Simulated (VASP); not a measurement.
# Band-edge properties of CdCl2, part 2 of 10

Aim: the gap of CdCl2, the masses at its band edges and their response to strain. The start is a computed cell from the Materials Project.

VASP 6.6.1, plane waves and PAW; the level of theory is named at each step.

So far: Starting point; Relaxation of the atoms.

### 3. Bands on a dense mesh

Level of this step: PBEsol; plane waves and PAW (Cd, Cl) (VASP).

A dense even mesh and a path are solved together, since either alone can miss a band edge.

INCAR reads:

```
SYSTEM = CdCl2
PREC = Accurate
ENCUT = 400
EDIFF = 1E-06
NELM = 100
ISMEAR = 0
SIGMA = 0.02
LREAL = .FALSE.
ALGO = Normal
GGA = PS
NBANDS = 26
LORBIT = 11
LWAVE = .FALSE.
LCHARG = .FALSE.
KPAR = 4
ISIF = 2
```

POSCAR reads:

```
CdCl2
1.0
    4.0770760000      0.0000000000      0.0000000000
    0.0000000000      4.0770760000      0.0000000000
    0.0000000000      0.0000000000      5.3465560000
Cd Cl
1 2
Direct
    0.5000000000      0.5000000000      0.5000000000
    0.0000000000      0.5000000000      0.2354569280
    0.5000000000      0.0000000000      0.7645430720
```

KPOINTS reads:

```
Automatic mesh
0
Gamma
10 10 8
0 0 0
```

KPOINTS_OPT reads:

```
Line mode
24
Line-mode
Reciprocal
  0.00000000   0.00000000   0.00000000 GAMMA
  0.00000000   0.50000000   0.00000000 X

  0.00000000   0.50000000   0.00000000 X
  0.50000000   0.50000000   0.00000000 M

  0.50000000   0.50000000   0.00000000 M
  0.00000000   0.00000000   0.00000000 GAMMA

  0.00000000   0.00000000   0.00000000 GAMMA
  0.00000000   0.00000000   0.50000000 Z

  0.00000000   0.00000000   0.50000000 Z
  0.00000000   0.50000000   0.50000000 R

  0.00000000   0.50000000   0.50000000 R
  0.50000000   0.50000000   0.50000000 A

  0.50000000   0.50000000   0.50000000 A
  0.00000000   0.00000000   0.50000000 Z

  0.00000000   0.50000000   0.00000000 X
  0.00000000   0.50000000   0.50000000 R

  0.50000000   0.50000000   0.00000000 M
  0.50000000   0.50000000   0.50000000 A
```

Potentials, in the order of the species: Cd and Cl (PBE family, release 64).

On the command line:

```console
$ mpirun -np 4 vasp_std
```

The program printed:

```text
[banner, memory and clock lines left out]
running    4 mpi-ranks, on    1 nodes
 distrk:  each k-point on    1 cores,    4 groups
 distr:  one band on    1 cores,    1 groups

 POSCAR found type information on POSCAR CdCl
 POSCAR found :  2 types and       3 ions
 [... a notice as in an earlier step ...]

 LDA part: xc-table for (Slater+PW92), standard interpolation
 POSCAR, INCAR and KPOINTS ok, starting setup
 FFT: planning ... GRIDC
 FFT: planning ... GRID_SOFT
 FFT: planning ... GRID
 WAVECAR not read
 entering main loop
       N       E                     dE             d eps       ncg     rms          rms(c)
DAV:   1     0.154674292419E+03    0.15467E+03   -0.10294E+04  5484   0.717E+02
DAV:   2     0.476271443466E+00   -0.15420E+03   -0.14775E+03  6618   0.209E+02
DAV:   3    -0.875723081396E+01   -0.92335E+01   -0.91935E+01  6758   0.524E+01
DAV:   4    -0.884224871876E+01   -0.85018E-01   -0.84997E-01  6820   0.520E+00
DAV:   5    -0.884355789456E+01   -0.13092E-02   -0.13091E-02  6864   0.638E-01    0.800E+00
DAV:   6    -0.822317666646E+01    0.62038E+00   -0.77300E-01  6902   0.111E+01    0.662E+00
DAV:   7    -0.816603569525E+01    0.57141E-01   -0.32044E-01  6764   0.331E+00    0.322E+00
DAV:   8    -0.816197971107E+01    0.40560E-02   -0.71418E-02  6710   0.237E+00    0.576E-01
DAV:   9    -0.816065122025E+01    0.13285E-02   -0.92904E-03  6640   0.113E+00    0.211E-01
DAV:  10    -0.816093878899E+01   -0.28757E-03   -0.13474E-03  6306   0.261E-01    0.656E-02
DAV:  11    -0.816103470011E+01   -0.95911E-04   -0.12501E-04  6600   0.658E-02    0.325E-02
DAV:  12    -0.816107092880E+01   -0.36229E-04   -0.35028E-05  5880   0.304E-02    0.631E-03
DAV:  13    -0.816107435499E+01   -0.34262E-05   -0.42904E-06  6698   0.146E-02    0.688E-03
DAV:  14    -0.816107521512E+01   -0.86012E-06   -0.92426E-07  5070   0.532E-03
   1 F= -.81610752E+01 E0= -.81610752E+01  d E =-.671900E-34
 Start KPOINTS_OPT (optional k-point list driver)
k-point batch [1-105\216]
       N       E                     dE             ncg
DAV:   1    -0.691352918958E+03   -0.40399E+05     5508
DAV:   2    -0.167822692492E+05   -0.16091E+05     6570
DAV:   3    -0.177388623203E+05   -0.95659E+03     6846
DAV:   4    -0.177478122263E+05   -0.89499E+01     6478
DAV:   5    -0.177479482970E+05   -0.13607E+00     6874
DAV:   6    -0.177479510266E+05   -0.27295E-02     6610
DAV:   7    -0.177479510878E+05   -0.61218E-04     6872
DAV:   8    -0.177479510890E+05   -0.12293E-05     4806
DAV:   9    -0.177479510892E+05   -0.18133E-06     4236
[...]
k-point batch [211-216\216]
       N       E                     dE             ncg
DAV:   1     0.659575092042E+05   -0.49031E+04      312
DAV:   2     0.650869225475E+05   -0.87059E+03      374
DAV:   3     0.650366719404E+05   -0.50251E+02      374
DAV:   4     0.650362364524E+05   -0.43549E+00      416
DAV:   5     0.650362296724E+05   -0.67800E-02      392
DAV:   6     0.650362295373E+05   -0.13515E-03      424
DAV:   7     0.650362295343E+05   -0.30305E-05      360
DAV:   8     0.650362295342E+05   -0.63512E-07      368
```

Elapsed: 40 s, on 4 MPI ranks of Intel Xeon Platinum 8488C (Sapphire Rapids), shared host; peak memory 1.4 GiB; 2.6 min of CPU time.

From OUTCAR (step 3):

```text
The static configuration has the point symmetry D_2d.

 Found    105 irreducible k-points:

   k-points           NKPTS =    105   k-points in BZ     NKDIM =    105   number of bands    NBANDS=     26

   NELECT =      26.0000    total number of electrons

 E-fermi :  -1.3462

 k-point     1 :       0.0000    0.0000    0.0000
  band No.  band energies     occupation
    ...
      9      -2.8425      2.00000
     10      -2.8425      2.00000
     11      -1.5628      2.00000
     12      -1.5113      2.00000
     13      -1.5113      2.00000
     14       1.4744      0.00000
     15       4.4225      0.00000
     16       6.6841      0.00000
     17       8.0998      0.00000
     18       8.0998      0.00000
    ...

 k-point     2 :       0.1000    0.0000    0.0000
  band No.  band energies     occupation
    ...
      9      -2.9521      2.00000
     10      -2.8073      2.00000
     11      -1.6705      2.00000
     12      -1.6174      2.00000
     13      -1.5249      2.00000
     14       1.7017      0.00000
     15       4.5980      0.00000
     16       6.7039      0.00000
     17       8.0643      0.00000
     18       8.1206      0.00000
    ...

  Total       -0.3745304     -0.3745304     -0.1140732      0.0000000      0.0000000      0.0000000
  in kB       -6.7518983     -6.7518983     -2.0564713      0.0000000      0.0000000      0.0000000
  external PRESSURE =      -5.1867560 kB  Pullay stress =       0.0000000 kB

 POSITION                                       TOTAL-FORCE (eV/Angst)
 -----------------------------------------------------------------------------------
      2.03854      2.03854      2.67328         0.000000     -0.000000      0.000000
      0.00000      2.03854      1.25888         0.000000      0.000000     -0.000258
      2.03854      0.00000      4.08767         0.000000      0.000000      0.000258
 -----------------------------------------------------------------------------------
    total drift:                                0.000000      0.000000      0.000000

  FREE ENERGIE OF THE ION-ELECTRON SYSTEM (eV)
  ---------------------------------------------------
  free  energy   TOTEN  =        -8.1610752151 eV

  energy  without entropy=       -8.1610752151  energy(sigma->0) =       -8.16107522

 total charge
# of ion       s       p       d       tot
------------------------------------------
    1        0.370   0.284   9.599  10.254
    2        1.588   3.482   0.000   5.070
    3        1.588   3.482   0.000   5.070
--------------------------------------------------
tot          3.547   7.248   9.599  20.395

[... 5 parts as in an earlier step ...]

[... 7 further parts left out ...]
```

This step gave:

```yaml
scf_cycles: 14
bands: 26
irreducible_k_points: 105
fermi_energy: -1.346 eV
pressure: -0.5187 GPa
least_gap_on_mesh_and_path: 2.986 eV
least_direct_gap_on_mesh_and_path: 2.986 eV
```

Electronic bands along the path, in eV, zero at the valence-band top; v1 is the highest filled band, c1 the lowest empty one:

```tsv
point	v4	v3	v2	v1	c1	c2	c3	c4
Γ	-1.33	-0.05	0.00	0.00	2.99	5.93	8.20	9.61
0.48 of the way	-1.15	-0.62	-0.36	-0.08	3.96	6.79	8.02	9.68
X	-1.01	-0.98	-0.88	-0.23	4.98	7.44	7.96	9.63
0.48 of the way	-1.38	-1.05	-1.04	-0.40	5.46	6.88	7.37	9.17
M	-1.26	-1.19	-1.19	-0.46	5.72	6.26	6.26	9.43
0.52 of the way	-1.51	-0.80	-0.57	-0.32	4.69	7.37	7.61	9.14
Γ	-1.33	-0.05	0.00	0.00	2.99	5.93	8.20	9.61
0.48 of the way	-1.22	-0.41	-0.12	-0.12	3.59	5.99	8.48	9.68
Z	-1.05	-0.77	-0.31	-0.31	4.40	5.84	9.18	9.69
0.52 of the way	-0.93	-0.48	-0.30	-0.26	4.46	6.94	8.21	9.23
R	-0.82	-0.39	-0.27	-0.22	4.29	7.41	8.52	8.81
0.52 of the way	-1.80	-0.81	-0.67	-0.43	5.47	7.78	7.91	9.42
A	-1.41	-1.41	-1.07	-0.72	6.20	7.59	7.59	10.08
0.48 of the way	-1.31	-1.03	-0.38	-0.25	5.20	7.85	8.14	8.29
Z	-1.05	-0.77	-0.31	-0.31	4.40	5.84	9.18	9.69
jump to X	-1.01	-0.98	-0.88	-0.23	4.98	7.44	7.96	9.63
0.48 of the way	-0.85	-0.69	-0.57	-0.22	4.65	7.46	8.20	9.19
R	-0.82	-0.39	-0.27	-0.22	4.29	7.41	8.52	8.81
jump to M	-1.26	-1.19	-1.19	-0.46	5.72	6.26	6.26	9.43
0.48 of the way	-1.30	-1.30	-1.19	-0.56	5.95	6.78	6.78	9.68
A	-1.41	-1.41	-1.07	-0.72	6.20	7.59	7.59	10.08
```

Of the projections kept (Cd, Cl), the largest for each band there; the rest of the weight can lie on other orbitals:

```tsv
point	v4	v3	v2	v1	c1	c2	c3	c4
Γ	Cl 0.86	Cl 0.89	Cl 0.91	Cl 0.91	Cd 0.54	Cd 0.87	Cd 0.87	Cd 0.80
X	Cl 0.93	Cl 0.83	Cl 0.80	Cl 0.97	Cd 0.54	Cl 0.68	Cd 0.65	Cd 0.83
M	Cl 0.90	Cl 0.92	Cl 0.92	Cl 1.00	Cd 0.65	Cd 0.69	Cd 0.69	Cd 0.70
Γ	Cl 0.86	Cl 0.89	Cl 0.91	Cl 0.91	Cd 0.54	Cd 0.87	Cd 0.87	Cd 0.80
Z	Cl 0.84	Cl 0.85	Cl 0.93	Cl 0.93	Cl 0.55	Cd 0.64	Cd 0.84	Cd 0.51
R	Cl 0.80	Cl 0.86	Cl 0.96	Cl 0.97	Cd 0.66	Cl 0.61	Cl 0.58	Cd 0.89
```

At this level the gap is 2.99 eV.

The path shows a direct gap of 2.99 eV (valence top at Γ, conduction bottom at Γ).

### 4. Effective masses

Masses follow from the curvature at each edge; two step lengths test the parabola and the numerical noise.

INCAR reads:

```
SYSTEM = CdCl2
PREC = Accurate
ENCUT = 400
EDIFF = 1E-08
NELM = 100
ISMEAR = 0
SIGMA = 0.02
LREAL = .FALSE.
ALGO = Normal
GGA = PS
NBANDS = 19
LORBIT = 11
LWAVE = .FALSE.
LCHARG = .FALSE.
KPAR = 4
```

POSCAR is that of step 3.

KPOINTS reads:

```
Automatic mesh
0
Gamma
8 8 6
0 0 0
```

KPOINTS_OPT reads:

```
points round the band edges
26
Reciprocal
  0.0000000000   0.0000000000   0.0000000000 1
  0.0000000000   0.0000000000   0.0000000000 1
 -0.0051910944   0.0000000000   0.0000000000 1
  0.0051910944   0.0000000000   0.0000000000 1
  0.0000000000  -0.0051910944   0.0000000000 1
  0.0000000000   0.0051910944   0.0000000000 1
  0.0000000000   0.0000000000  -0.0068074465 1
  0.0000000000   0.0000000000   0.0068074465 1
 -0.0194666040   0.0000000000   0.0000000000 1
  0.0194666040   0.0000000000   0.0000000000 1
  0.0000000000  -0.0194666040   0.0000000000 1
  0.0000000000   0.0194666040   0.0000000000 1
  0.0000000000   0.0000000000  -0.0255279245 1
  0.0000000000   0.0000000000   0.0255279245 1
 -0.0051910944   0.0000000000   0.0000000000 1
  0.0051910944   0.0000000000   0.0000000000 1
  0.0000000000  -0.0051910944   0.0000000000 1
  0.0000000000   0.0051910944   0.0000000000 1
  0.0000000000   0.0000000000  -0.0068074465 1
  0.0000000000   0.0000000000   0.0068074465 1
 -0.0194666040   0.0000000000   0.0000000000 1
  0.0194666040   0.0000000000   0.0000000000 1
  0.0000000000  -0.0194666040   0.0000000000 1
  0.0000000000   0.0194666040   0.0000000000 1
  0.0000000000   0.0000000000  -0.0255279245 1
  0.0000000000   0.0000000000   0.0255279245 1
```

On the command line:

```console
$ mpirun -np 4 vasp_std
```

The program printed:

```text
[... set-up lines as in an earlier step ...]
 entering main loop
       N       E                     dE             d eps       ncg     rms          rms(c)
DAV:   1     0.159104755192E+03    0.15910E+03   -0.10863E+04  2288   0.983E+02
DAV:   2     0.129029422997E+01   -0.15781E+03   -0.15339E+03  2776   0.263E+02
DAV:   3    -0.873007195988E+01   -0.10020E+02   -0.99892E+01  2644   0.680E+01
DAV:   4    -0.884187440389E+01   -0.11180E+00   -0.11177E+00  2804   0.766E+00
DAV:   5    -0.884352051386E+01   -0.16461E-02   -0.16461E-02  2732   0.892E-01    0.800E+00
DAV:   6    -0.822149492914E+01    0.62203E+00   -0.11091E+00  2861   0.152E+01    0.660E+00
DAV:   7    -0.816604117851E+01    0.55454E-01   -0.40389E-01  2595   0.472E+00    0.322E+00
DAV:   8    -0.816265473864E+01    0.33864E-02   -0.90714E-02  2859   0.353E+00    0.616E-01
DAV:   9    -0.816050012274E+01    0.21546E-02   -0.13555E-02  2603   0.164E+00    0.199E-01
DAV:  10    -0.816091665743E+01   -0.41653E-03   -0.15854E-03  2533   0.292E-01    0.659E-02
DAV:  11    -0.816097750940E+01   -0.60852E-04   -0.65514E-05  2820   0.714E-02    0.334E-02
DAV:  12    -0.816103776113E+01   -0.60252E-04   -0.65748E-05  2457   0.633E-02    0.555E-03
DAV:  13    -0.816103955907E+01   -0.17979E-05   -0.34881E-06  3020   0.193E-02    0.649E-03
DAV:  14    -0.816104052035E+01   -0.96128E-06   -0.12068E-06  2484   0.700E-03    0.344E-03
DAV:  15    -0.816104055428E+01   -0.33936E-07   -0.48634E-08  3015   0.157E-03    0.588E-04
DAV:  16    -0.816104055536E+01   -0.10727E-08   -0.53578E-09  2033   0.476E-04
   1 F= -.81610406E+01 E0= -.81610406E+01  d E =-.262290E-31
 Start KPOINTS_OPT (optional k-point list driver)
k-point batch [1-26\26]
       N       E                     dE             ncg
DAV:   1     0.202247632527E+04   -0.10865E+04      988
DAV:   2    -0.212176052498E+04   -0.41442E+04     1277
DAV:   3    -0.239376875271E+04   -0.27201E+03     1111
DAV:   4    -0.239661759208E+04   -0.28488E+01     1099
DAV:   5    -0.239666778735E+04   -0.50195E-01     1199
DAV:   6    -0.239666878594E+04   -0.99859E-03     1161
DAV:   7    -0.239666880847E+04   -0.22525E-04     1244
DAV:   8    -0.239666880899E+04   -0.51849E-06     1166
DAV:   9    -0.239666880900E+04   -0.12129E-07      758
DAV:  10    -0.239666880900E+04   -0.25070E-08      692
```

The job ended after 12 s (4 MPI ranks; peak memory 0.95 GiB).

From OUTCAR (step 4):

```text
The static configuration has the point symmetry D_2d.

 Found     60 irreducible k-points:

   NELECT =      26.0000    total number of electrons

 E-fermi :  -1.3527

 k-point     1 :       0.0000    0.0000    0.0000
  band No.  band energies     occupation
    ...
      9      -2.8426      2.00000
     10      -2.8426      2.00000
     11      -1.5630      2.00000
     12      -1.5114      2.00000
     13      -1.5114      2.00000
     14       1.4744      0.00000
     15       4.4227      0.00000
     16       6.6840      0.00000
     17       8.0998      0.00000
     18       8.0998      0.00000
    ...

 k-point     2 :       0.1250    0.0000    0.0000
  band No.  band energies     occupation
    ...
      9      -3.0036      2.00000
     10      -2.7882      2.00000
     11      -1.7455      2.00000
     12      -1.6488      2.00000
     13      -1.5327      2.00000
     14       1.8145      0.00000
     15       4.6916      0.00000
     16       6.6997      0.00000
     17       8.0739      0.00000
     18       8.1306      0.00000
    ...

  Total       -0.3739572     -0.3739572     -0.1138069      0.0000000      0.0000000      0.0000000
  in kB       -6.7415662     -6.7415662     -2.0516695      0.0000000      0.0000000      0.0000000
  external PRESSURE =      -5.1782673 kB  Pullay stress =       0.0000000 kB

 POSITION                                       TOTAL-FORCE (eV/Angst)
 -----------------------------------------------------------------------------------
      2.03854      2.03854      2.67328        -0.000000      0.000000      0.000000
      0.00000      2.03854      1.25888        -0.000000     -0.000000     -0.000284
      2.03854      0.00000      4.08767         0.000000     -0.000000      0.000284
 -----------------------------------------------------------------------------------
    total drift:                                0.000000      0.000000      0.000000

  FREE ENERGIE OF THE ION-ELECTRON SYSTEM (eV)
  ---------------------------------------------------
  free  energy   TOTEN  =        -8.1610405554 eV

  energy  without entropy=       -8.1610405554  energy(sigma->0) =       -8.16104056

[... 9 parts as in an earlier step ...]

[... 5 further parts left out ...]
```

Numbers from this step:

| Item | Value |
| --- | --- |
| SCF cycles | 16 |
| bands | 19 |
| irreducible k-points | 60 |
| Fermi energy | -1.353 eV |
| pressure | -0.5178 GPa |

Central differences; holes have negative curvature. Effective masses along the Cartesian axes:

```tsv
edge	band from the gap	direction	step (Å⁻¹)	mass (electron masses)
VBM	-1	x	0.008	-6.624
VBM	-2	x	0.008	-0.5147
VBM	-1	y	0.008	-6.624
VBM	-2	y	0.008	-0.5147
VBM	-1	z	0.008	-2.191
VBM	-2	z	0.008	-2.191
VBM	-1	x	0.03	-6.644
VBM	-2	x	0.03	-0.5174
VBM	-1	y	0.03	-6.644
VBM	-2	y	0.03	-0.5174
VBM	-1	z	0.03	-2.193
VBM	-2	z	0.03	-2.193
CBM	1	x	0.008	0.3641
CBM	1	y	0.008	0.3641
CBM	1	z	0.008	0.4097
CBM	1	x	0.03	0.3653
CBM	1	y	0.03	0.3653
CBM	1	z	0.03	0.4106
```

The run ends at a pressure of -0.52 GPa, with forces up to 2.8e-4 eV/Å.

[end of part 2 of 10]

[Lines on the potential files, build, host, timing and source positions are cut from VASP's logs without a mark.]

[Logs are printed without paths, hosts, clocks, repeated set-up lines and the standing remarks that a program may print on its own settings, such as how far it seeks lower states.]

[Hosts, paths, dates, database ids (printed as entryN), source tags and the programs' standing remarks are cut or masked in the printed files.]

[In band tables of VASP the shares of atoms and orbitals are scaled to a sum of 1 inside the atoms' spheres.]
